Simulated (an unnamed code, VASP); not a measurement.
# Cross-check of Te2Mo between VASP and the unnamed code, part 2 of 2

One calculation is typed for both programs; each brings its own data sets. How far apart do they land? The cell is taken from a series of runs on this material, whose earlier steps may have relaxed, scaled, displaced or heated it; both programs get it as it stands.

VASP 6.6.1 and the unnamed code.

So far: The starting structure; VASP: dielectric response, PBEsol.

### 3. The unnamed code: dielectric response, PBEsol

Level of this step: the unnamed code beside VASP: Kohn-Sham DFT, plane waves, PBEsol (unnamed code).

The unnamed code runs on its default PAW (the set named soft_2) files.

The same cell, functional and mesh now go to the unnamed code, which takes its cutoff from its data sets.

input.yaml reads:

```yaml
crystal:
  lattice:
    - [3.434624097, 0.0, 0.0]
    - [-1.7173120485, 2.9744717204, 0.0]
    - [0.0, 0.0, 13.3299801184]
  atoms:
    - { symbol: Te, position: [0.6666666667, 0.3333333333, 0.386186334] }
    - { symbol: Te, position: [0.3333333333, 0.6666666667, 0.886186334] }
    - { symbol: Te, position: [0.6666666667, 0.3333333333, 0.113813666] }
    - { symbol: Te, position: [0.3333333333, 0.6666666667, 0.613813666] }
    - { symbol: Mo, position: [0.6666666667, 0.3333333333, 0.75] }
    - { symbol: Mo, position: [0.3333333333, 0.6666666667, 0.25] }
kpoints:
  mp_grid: { grid: [8, 8, 2] }
scf:
  occupations: { method: fixed }
hamiltonian:
  xc: pbesol
  pseudopotentials: { kind: paw }
dielectric: {}
```

The run is started by

```sh
dft run input.yaml --threads 4 --pin off --max-ram 8192MiB --backend cpu --events-out ev --progress --plain --runs-dir out
```

Numbers of over 12 decimals in the logs are rounded to 6 here.

The program printed:

```text
Engine: dft, aarch64-unknown-linux-gnu
Pseudopotentials: kind: paw
Pseudopotential: Te, paw, valence charge 16, recommended cutoff 420 eV (normal), Te.paw
Pseudopotential: Mo, paw, valence charge 14, recommended cutoff 420 eV (normal), Mo.paw
Functional definition: PBEsol
  exchange = pbesol_x
  correlation = pbesol_c
Crystal: 6 atoms, lattice volume = 136.182 Å³
Basis set: ecut = 420 eV, 2625 PW (Γ), exchange–correlation on 48×48×180 points (8 copies of the dense FFT grid, shifted against one another)
Bands: 56, of which v1, the nominal top of the filled ones, is band 46 counted from 1 (45 counted from 0)
Symmetry: 24 space group operations
k-points: 42 of 128 (irreducible under 2 space group operations, time reversal used)
Non-local potential: Te, projectors of the file, l = 0: 2, l = 1: 2, l = 2: 2, l = 3: 2
Non-local potential: Mo, projectors of the file, l = 0: 3, l = 1: 2, l = 2: 2, l = 3: 1
PAW form: soft (Blöchl's): semilocal exchange-correlation on the pseudo side does not see the compensation charge
PAW frozen core: Te, regenerated for the run's functional, and the local potential with it (the file was generated under x = pbe(κ = 0.804, μ = 0.219515), c = pbe(β = 0.066725))
PAW frozen core: Mo, regenerated for the run's functional, and the local potential with it (the file was generated under x = pbe(κ = 0.804, μ = 0.219515), c = pbe(β = 0.066725))
PAW one-centre angular grid: Te, 590 points (default); XC on 64 Gauss nodes
PAW one-centre angular grid: Mo, 590 points (default); XC on 64 Gauss nodes
Initial density: superposition of atomic densities (neutral atoms: chi_scale 0, normalization atom), corrected by the library's trained network
Initial wavefunctions: pseudopotential atomic-orbital guess
Functional: x = pbesol(κ = 0.804, μ = 0.123457), c = pbesol(β = 0.046)
SCF iter   1: F=—  HF=-37402.585312 eV  |F-HF|=—  |Δ(HF+E_count)|=         —  Δρ=6.42e-3  dr2=6.24e-2  ethr=1.77e-3  ⟨swp⟩=5.0  Hψ=7364  notcnv=0  defer=281
preconditioner: auto → Resta (q_TF=auto, 2.556 Å⁻¹)  ε∞=7.0  [insulator: Δε(μ)=0.547 eV  Ē_g=7.798 eV  n_scr=52 (ndim 8)  ℏωp=19.1 eV  f_vac=0.005  ε∞_Penn≈7.0]
SCF iter   2: F=—  HF=-37402.582463 eV  |F-HF|=—  |Δ(HF+E_count)|=   2.85e-3  Δρ=3.14e-3  dr2=1.51e-2  ethr=6.79e-5  ⟨swp⟩=2.6  Hψ=3578  notcnv=0  defer=327
SCF iter   3: F=—  HF=-37402.581976 eV  |F-HF|=—  |Δ(HF+E_count)|=   4.87e-4  Δρ=1.91e-3  dr2=1.68e-3  ethr=1.64e-5  ⟨swp⟩=2.0  Hψ=2588  notcnv=0  defer=332
SCF iter   4: F=—  HF=-37402.582803 eV  |F-HF|=—  |Δ(HF+E_count)|=   8.27e-4  Δρ=4.17e-4  dr2=9.84e-5  ethr=1.82e-6  ⟨swp⟩=2.2  Hψ=2922  notcnv=0  defer=334
SCF iter   5: F=—  HF=-37402.582874 eV  |F-HF|=—  |Δ(HF+E_count)|=   7.06e-5  Δρ=6.14e-5  dr2=7.31e-6  ethr=1.07e-7  ⟨swp⟩=2.0  Hψ=2800  notcnv=0  defer=235
SCF iter   6: F=—  HF=-37402.582870 eV  |F-HF|=—  |Δ(HF+E_count)|=   4.39e-6  Δρ=1.46e-5  dr2=4.06e-7  ethr=7.95e-9  ⟨swp⟩=2.0  Hψ=2822  notcnv=0  defer=191
SCF iter   7: F=—  HF=-37402.582870 eV  |F-HF|=—  |Δ(HF+E_count)|=   1.14e-7  Δρ=3.93e-6  dr2=2.42e-8  ethr=4.41e-10  ⟨swp⟩=2.4  Hψ=3555  notcnv=0  defer=193
SCF iter   8: F=—  HF=-37402.582870 eV  |F-HF|=—  |Δ(HF+E_count)|=   4.69e-9  Δρ=9.87e-7  dr2=1.71e-9  ethr=2.63e-11  ⟨swp⟩=2.0  Hψ=3700  notcnv=0  defer=192
SCF iter   9: F=-37402.582870 eV  HF=-37402.582870 eV  |F-HF|=2.18e-11  |Δ(HF+E_count)|=  5.82e-11  Δρ=1.77e-7  dr2=4.27e-11  ethr=1.00e-12  ⟨swp⟩=9.7  Hψ=10505  notcnv=0
SCF 1 converged in 9 iterations: F = -37402.582870 eV  dr2 = 4.27e-11
  greatest PAW one-centre occupation: 0.999 electrons in one spin orbital (limit 2), on the Mo atom at site 5 (counted from 0), in its partial waves of l = 0
NSCF: frozen V_eff on 19 k-points
DFPT response loops at Γ: preconditioner auto → Resta (q_TF=auto, 2.556 Å⁻¹)  ε∞=10.7 (no band partly filled); β = 1.00, the filter's whole step (`scf.mixing.beta` (0.50) is not read by the response loops at its default; to damp them type it under 1.00, their step now; it binds the ground state too); Broyden in place of MSR1
── the response to a field inside a basis, on 12×12×4 k-points: an SCF that follows is theirs, and a resumed run solves both again ──
Bands: 47, of which v1, the nominal top of the filled ones, is band 46 counted from 1 (45 counted from 0)
k-points: 84 of 576 (irreducible under 8 space group operations)
Initial density: handed on by an earlier stage of this run
Initial wavefunctions: pseudopotential atomic-orbital guess (no wavefunctions were taken with the density)
Eigensolver: Dense (84 Hₖ)
SCF iter   1: F=—  HF=-37402.351050 eV  |F-HF|=—  |Δ(HF+E_count)|=         —  Δρ=3.55e-4  dr2=9.03e-5  ethr=1.00e-1
preconditioner: auto → Resta (q_TF=auto, 2.556 Å⁻¹)  ε∞=11.1  [insulator: Δε(μ)=0.395 eV  Ē_g=6.004 eV  n_scr=52 (ndim 8)  ℏωp=19.1 eV  f_vac=0.003  ε∞_Penn≈11.1]
SCF iter   2: F=—  HF=-37402.351058 eV  |F-HF|=—  |Δ(HF+E_count)|=   7.98e-6  Δρ=2.03e-4  dr2=3.74e-5  ethr=9.81e-8
SCF iter   3: F=—  HF=-37402.351064 eV  |F-HF|=—  |Δ(HF+E_count)|=   5.64e-6  Δρ=3.94e-5  dr2=2.78e-6  ethr=4.06e-8
SCF iter   4: F=—  HF=-37402.351064 eV  |F-HF|=—  |Δ(HF+E_count)|=   1.52e-7  Δρ=1.43e-5  dr2=8.21e-7  ethr=3.02e-9
SCF iter   5: F=—  HF=-37402.351064 eV  |F-HF|=—  |Δ(HF+E_count)|=   5.16e-8  Δρ=7.24e-6  dr2=1.09e-7  ethr=8.93e-10
SCF iter   6: F=-37402.351064 eV  HF=-37402.351064 eV  |F-HF|=7.35e-10  |Δ(HF+E_count)|=   2.64e-9  Δρ=1.70e-6  dr2=6.07e-9  ethr=1.18e-10
SCF 1 converged in 6 iterations: F = -37402.351064 eV  dr2 = 6.07e-9
DFPT response loops at Γ: preconditioner auto → Resta (q_TF=auto, 2.556 Å⁻¹)  ε∞=12.3 (no band partly filled); β = 1.00, the filter's whole step (`scf.mixing.beta` (0.50) is not read by the response loops at its default; to damp them type it under 1.00, their step now; it binds the ground state too); Broyden in place of MSR1
SCF converged after 9 iterations
Free energy (F): -37402.582870 eV
Harris-Foulkes:  -37402.582870 eV  (|F-HF|=2.18e-11)
Internal energy: -37402.582870 eV  (E = F + TS)
E sigma→0 (E₀):  -37402.582870 eV
Fermi energy:    14.217395 eV
--- Per-component energies (eV) ---
  E_band       = -1001.360276
  E_kinetic    = 1617.754771
  E_local      = -6397.265342  (includes V_loc(G=0)·N_el)
  E_nonlocal   = -938.837791
  E_hartree    = 3706.253946
  E_xc         = -863.931769
  E_vxc        = -881.164711  (∫ρ·V_xc dr)
  E_paw        = -24628.897113  (= ΣΔE_a)
  E_vpaw       = -1814.354533  (= ΣTr[D̂ρ^β])
  E_aug_tail   = -0.000673  (compensation charges beyond the density's cutoff)
  E_ewald      = -9899.576759
  E_core_change = 1.917859  (= ΣΔE_core)
  E_smearing   = -0.000000  (= −TS)
  E_closure    = 0.000000  (closes the sum)
  Σ components = -37402.582870   (vs F -37402.582870, Δ=0.00e0)
--- Band table (eV; the first three rows and the last of 42) ---
  k-point 0: bands = [... 42 lower, 13.1451, 13.1451, 14.1775, 14.1870, 17.1339, 17.1339, 17.3132, 17.3132, ... 6 higher]
  k-point 1: bands = [... 42 lower, 13.1128, 13.1128, 14.1873, 14.1873, 17.1752, 17.1752, 17.1752, 17.1752, ... 6 higher]
  k-point 2: bands = [... 42 lower, 12.8640, 13.0250, 13.8682, 14.2174, 16.4299, 16.5662, 16.6259, 16.6539, ... 6 higher]
  k-point 41: bands = [... 42 lower, 12.2224, 12.2224, 13.5141, 13.5141, 15.2857, 15.2857, 15.8153, 15.8153, ... 6 higher]
--- Dielectric response (ions clamped): 3 representative field directions + reference, inside a basis on a mesh of 576 k-points (Σ response iterations 15) ---
  ε∞ (high-frequency dielectric tensor):
       21.284708     0.000000     0.000000
        0.000000    21.284708     0.000000
        0.000000     0.000000    16.009546
  Born effective charges Z* (e; rows j = field, columns β = displacement):
    site 0:
         1.67298   -0.00000    0.00000
         0.00000    1.67298   -0.00000
         0.00000   -0.00000    1.06124
    site 1:
         1.67298   -0.00000   -0.00000
         0.00000    1.67298    0.00000
        -0.00000    0.00000    1.06124
    site 2:
         1.67298   -0.00000   -0.00000
         0.00000    1.67298    0.00000
         0.00000    0.00000    1.06124
    site 3:
         1.67298   -0.00000    0.00000
         0.00000    1.67298   -0.00000
        -0.00000   -0.00000    1.06124
    site 4:
        -3.34596    0.00000   -0.00000
        -0.00000   -3.34596   -0.00000
         0.00000    0.00000   -2.12247
    site 5:
        -3.34596    0.00000   -0.00000
        -0.00000   -3.34596   -0.00000
         0.00000    0.00000   -2.12247
  Z* charge neutrality: 1.250e-2 e pre-enforcement
  solved inside a basis spanned on kpoints, on 12×12×4 k-points, its susceptibility summed on 22×22×6: ε∞ is read to err by 7.4e-2, Z* by 2.5e-2 e (field_mesh: kpoints solves on kpoints); Z* is corrected for what the basis lacks
```

The job ended after 1.8 min (4 threads of Arm Neoverse V2, shared host; peak memory 1.6 GiB).

### 4. Comparison

Known differences besides the potentials themselves: fixed occupations in the unnamed code, narrow Gaussian smearing in VASP; VASP's response is taken on the typed mesh, the unnamed code refines its own for the field response alone; the data sets hold 92 valence electrons in the unnamed code (on its default PAW (the set named soft_2) files) and 52 in VASP; the cutoff is 420 eV in the unnamed code and 400 eV in VASP; the unnamed code makes its cores anew for this functional, VASP keeps those of its PBE data sets. Total energies have different zeros and are not compared.

The two programs side by side:

```
quantity  unnamed  VASP  difference
   ε∞ xx   21.28  21.58     -1.37 %
   ε∞ yy   21.28  21.58     -1.37 %
   ε∞ zz   16.01  17.07     -6.22 %
```

### 5. Outcome

| Item | Value |
| --- | --- |
| difference in ε∞ zz (dielectric response, PBEsol) | -6.2 % |

The difference in ε∞ zz is -6.2 % (dielectric response, PBEsol), beyond the 5 % picked in this series as the mark of a large difference. The data sets hold unlike numbers of valence electrons (92 in the unnamed code and 52 in VASP), so part of the differences may come from the potentials. Such differences can come from data sets, numerical settings and the points named under the comparisons, not from the functional's error against experiment.

[Lines on the potential files, build, host, timing and source positions are cut from VASP's logs without a mark.]

[Logs are printed without paths, hosts, clocks, repeated set-up lines and the standing remarks that a program may print on its own settings, such as how far it seeks lower states.]

[Hosts, paths, dates, database ids (printed as entryN), source tags and the programs' standing remarks are cut or masked in the printed files.]

[VASP runs that did not converge can be left out without a line of their own.]
